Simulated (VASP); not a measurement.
# NaLaMgTeO6 (P1) in VASP: notebook, part 2 of 2

VASP 6.6.1.

## Step 3: Single point, PBEsol

The input, INCAR:

```
SYSTEM = NaLaMgTeO6
  ALGO = Normal
  EDIFF = 1E-6
  ENCUT = 520
  GGA = PS
  ISIF = 2
  ISMEAR = -1
  LASPH = .True.
  LCHARG = .True.
  LELF = .True.
  LREAL = Auto
  LVHAR = .True.
  LWAVE = .False.
  NBANDS = 78
  NELM = 100
  PREC = Accurate
  SIGMA = 0.05
```

The input, KPOINTS:

```
k-points
0
Gamma
  2 2 1
  0 0 0
```

The input, POSCAR:

```
NaLaMgTeO6
1.0
    1.6263440000      2.8538620000      4.6749780000
    1.6263440000     -2.8538620000      4.6749780000
    9.8839480000      0.0000000000      0.0000000000
Na La Mg Te O
2 2 2 2 12
Direct
    0.3622310371      0.4041041200      0.8842797853
    0.8971500175      0.9108157098      0.3773315873
    0.0909789291      0.1807870557      0.6036975327
    0.6841364180      0.5574309220      0.1182507644
    0.0434506093     -0.0556431801      0.9861878385
    0.4496655792      0.5440289366      0.5029377822
    0.2469460265      0.2563718501      0.2456742985
    0.7474066816      0.7525575964      0.7657711368
    0.3351231125      0.9442625873      0.3958821661
    0.5999400167      0.1086408579      0.1260836000
    0.0879385344      0.5923427418      0.0962498617
    0.8839702072      0.4131695868      0.3866475703
    0.0616218530      0.1127105182      0.1733493129
    0.3875033184      0.4358588450      0.3270079816
    0.9495091523      0.4126576857      0.8921989610
    0.0678539732      0.6227161214      0.6053851629
    0.5590502781      0.0929100092      0.6332073275
    0.4356343717      0.7997725115      0.9158995401
    0.6302424987      0.5517523685      0.6795836785
    0.8948668931      0.9378262233      0.8231336857
```

Potentials or basis: VASP PAW PBE potentials, release 64 (Na_pv, La, Mg, Te, O).

Run with:

```
cat potpaw_PBE.64/Na_pv/POTCAR potpaw_PBE.64/La/POTCAR potpaw_PBE.64/Mg/POTCAR potpaw_PBE.64/Te/POTCAR potpaw_PBE.64/O/POTCAR > POTCAR
mpirun -np 1 vasp_std > vasp.out
```

OUTCAR:

```text
SYSTEM = NaLaMgTeO6
   EDIFF = 1E-6
   ENCUT = 520
   GGA = PS
   ISIF = 2
   ISMEAR = -1
   LASPH = .True.
   LREAL = Auto
   NELM = 100
   PREC = Accurate

 ion  position               nearest neighbor table
   1  0.362  0.404  0.884-  15 2.31   5 2.99
   2  0.897  0.911  0.377-  13 2.23   6 3.17
   3  0.091  0.181  0.604-  12 2.45   9 2.46  16 2.47  19 2.48  20 2.52  17 2.55   7 3.35   6 3.38
                             8 3.44   6 3.44   6 3.46   5 3.61   8 3.63
   4  0.684  0.557  0.118-  11 2.36  13 2.41  15 2.42  14 2.45  18 2.45  10 2.81   7 3.23   8 3.31
                             5 3.47   7 3.47   5 3.49   5 3.60   6 3.65
   5  0.043  0.944  0.986-  11 1.92  18 1.94  20 2.04  10 2.36  13 2.36  15 2.40   1 2.99   4 3.47
                             4 3.49   4 3.60   3 3.61
   6  0.450  0.544  0.503-  16 2.00   9 2.07  14 2.17  12 2.25  19 2.29  17 2.38   2 3.17   3 3.38
                             3 3.44   3 3.46   4 3.65
   7  0.247  0.256  0.246-   9 1.91  10 1.92  13 1.99  14 2.00  11 2.02  12 2.06   4 3.23   3 3.35
                             4 3.47
   8  0.747  0.753  0.766-  20 1.91  18 1.92  15 1.96  17 1.98  16 2.02  19 2.03   4 3.31   3 3.44
                             3 3.63
   9  0.335  0.944  0.396-   7 1.91   6 2.07   3 2.46
[... 225 lines left out ...]
      4     -16.9725      2.00000
      5     -16.9693      2.00000
      6     -16.9518      2.00000
[... 297 lines left out ...]
     73       8.9389      0.00000
     74       8.9957      0.00000
 [bands above 74 left out]

------------------------ aborting loop because EDIFF is reached ----------------------------------------

  FORCE on cell =-STRESS in cart. coord.  units (eV):
  Direction    XX          YY          ZZ          XY          YZ          ZX
  --------------------------------------------------------------------------------------
  -------------------------------------------------------------------------------------
  Total      -10.7515816     -8.6961324    -10.9368661      0.1878005      0.4967974     -1.2717932
  in kB      -65.3145516    -52.8279476    -66.4401327      1.1408652      3.0179841     -7.7259894
  external PRESSURE =     -61.5275440 kB  Pullay stress =       0.0000000 kB

 VOLUME and BASIS-vectors are now :
 -----------------------------------------------------------------------------
  energy-cutoff  :      520.00
  volume of cell :      263.74
      direct lattice vectors                 reciprocal lattice vectors
     1.626344000  2.853862000  4.674978000     0.000000000  0.175201184  0.106952375
     1.626344000 -2.853862000  4.674978000     0.000000000 -0.175201184  0.106952375
     9.883948000  0.000000000  0.000000000     0.101174146  0.000000000 -0.035196736

 POSITION                                       TOTAL-FORCE (eV/Angst)
 -----------------------------------------------------------------------------------
      9.98650     -0.11950      3.58260        -0.294922      0.453967      0.080483
      6.66990     -0.03900      8.45220         0.135429      0.009911     -0.643827
      6.40890     -0.25630      1.27050         0.528807     -0.410993      0.127210
      3.18800      0.36160      5.80430         0.754516     -0.754974     -0.509363
     11.35394     -2.57106      4.61798         0.635855     -1.534431      0.555011
      6.58710     -0.26930      4.64550         0.082626      0.806234      0.456900
[... 12 lines left out ...]
      8.63930      0.22400      5.52580         0.293583     -0.346522      0.270385
     11.11640     -0.12260      8.56780         0.404818      0.105175      0.249819
 -----------------------------------------------------------------------------------
    total drift:                                0.005681     -0.007183     -0.005933

  FREE ENERGIE OF THE ION-ELECTRON SYSTEM (eV)
  ---------------------------------------------------
  free  energy   TOTEN  =      -129.4535984851 eV

  energy  without entropy=     -129.4535984791  energy(sigma->0) =     -129.45359848
```

OSZICAR:

```text
N       E                     dE             d eps       ncg     rms          rms(c)
DAV:   1     0.175241750078E+04    0.17524E+04   -0.51508E+04   720   0.213E+03
DAV:   2     0.355017142103E+03   -0.13974E+04   -0.12907E+04   696   0.572E+02
DAV:   3    -0.649771036174E+02   -0.41999E+03   -0.36882E+03   850   0.254E+02
DAV:   4    -0.143596644997E+03   -0.78620E+02   -0.75211E+02   978   0.105E+02
DAV:   5    -0.147764522768E+03   -0.41679E+01   -0.41400E+01  1120   0.276E+01    0.336E+01
DAV:   6    -0.129413579339E+03    0.18351E+02   -0.10469E+02   984   0.402E+01    0.228E+01
DAV:   7    -0.129653312985E+03   -0.23973E+00   -0.98802E+00   984   0.154E+01    0.714E+00
DAV:   8    -0.129488702028E+03    0.16461E+00   -0.71309E-01  1080   0.463E+00    0.270E+00
DAV:   9    -0.129451052623E+03    0.37649E-01   -0.12980E-01  1016   0.195E+00    0.768E-01
DAV:  10    -0.129453139175E+03   -0.20866E-02   -0.32666E-02  1120   0.877E-01    0.326E-01
DAV:  11    -0.129453142682E+03   -0.35071E-05   -0.38785E-03  1032   0.334E-01    0.213E-01
DAV:  12    -0.129453495826E+03   -0.35314E-03   -0.17278E-03  1024   0.186E-01    0.114E-01
DAV:  13    -0.129453558368E+03   -0.62542E-04   -0.29173E-04  1136   0.867E-02    0.572E-02
DAV:  14    -0.129453587758E+03   -0.29390E-04   -0.11330E-04  1128   0.462E-02    0.226E-02
DAV:  15    -0.129453595088E+03   -0.73302E-05   -0.41698E-05  1128   0.281E-02    0.102E-02
DAV:  16    -0.129453597626E+03   -0.25384E-05   -0.11443E-05  1048   0.141E-02    0.698E-03
DAV:  17    -0.129453598485E+03   -0.85869E-06   -0.53405E-06   744   0.996E-03
   1 F= -.12945360E+03 E0= -.12945360E+03  d E =-.600212E-08
```

stdout:

```text
POSCAR found type information on POSCAR NaLaMgTeO
 POSCAR found :  5 types and      20 ions
 scaLAPACK will be used
 -----------------------------------------------------------------------------
|                                                                             |
|                                                                             |
|     You enforced a specific xc type in the INCAR file but a different       |
|     I HOPE YOU KNOW WHAT YOU ARE DOING!                                     |
|                                                                             |
 -----------------------------------------------------------------------------

 LDA part: xc-table for (Slater+PW92), standard interpolation
 POSCAR, INCAR and KPOINTS ok, starting setup
 FFT: planning ... GRIDC
 FFT: planning ... GRID_SOFT
 FFT: planning ... GRID
 WAVECAR not read
 entering main loop
```

Run time: 2.2 min. Hardware: 1 thread of Intel Xeon 6975P-C (Granite Rapids), shared host; peak memory 0.4 GiB.

Results:

```
Free energy            : -129.4536 eV
Pressure               : -6.2 GPa
Largest force          : 3.810 eV/Å
Band gap on the k mesh : 1.93 eV, indirect (least direct gap 1.95 eV)
```

Forces in eV/Å, atoms in the order of the input:
```
Na  -0.295  0.454  0.080
Na   0.135  0.010 -0.644
La   0.529 -0.411  0.127
La   0.755 -0.755 -0.509
Mg   0.636 -1.534  0.555
Mg   0.083  0.806  0.457
Te   0.281 -0.955 -0.152
Te  -3.707  0.671 -0.573
O    0.568  0.538 -0.105
O   -0.448 -0.340 -0.187
O    1.127  1.208 -0.527
O   -0.463  0.379  0.488
O   -0.200  0.459  0.960
O   -0.279  0.002 -0.778
O   -0.467 -0.067 -0.440
O    0.553 -0.284  0.335
O    0.291  0.136 -0.262
O    0.204 -0.076  0.654
O    0.294 -0.347  0.270
O    0.405  0.105  0.250
```

Levels at points of the mesh, in eV from the valence-band top:
```csv
k point,band 60,band 61,band 62,band 63,band 64,band 65
"(0.00, 0.00, 0.00)",-0.19,-0.12,-0.02,1.93,3.05,4.68
"(0.50, 0.00, 0.00)",-0.55,-0.38,0.00,3.25,3.35,4.75
"(0.00, 0.50, 0.00)",-0.38,-0.24,-0.15,2.95,3.50,4.65
"(0.50, 0.50, 0.00)",-0.24,-0.12,-0.10,3.02,3.26,4.71
```

Caveat: the k mesh is coarse (spacing up to 0.67 Å⁻¹), so the values aren't converged; the PAW data sets were made with another functional, which shifts forces and pressure a little; spin-orbit coupling is left out, which moves the levels of the heavy elements; an odd mesh through Γ misses points on the zone boundary, where band edges often lie.
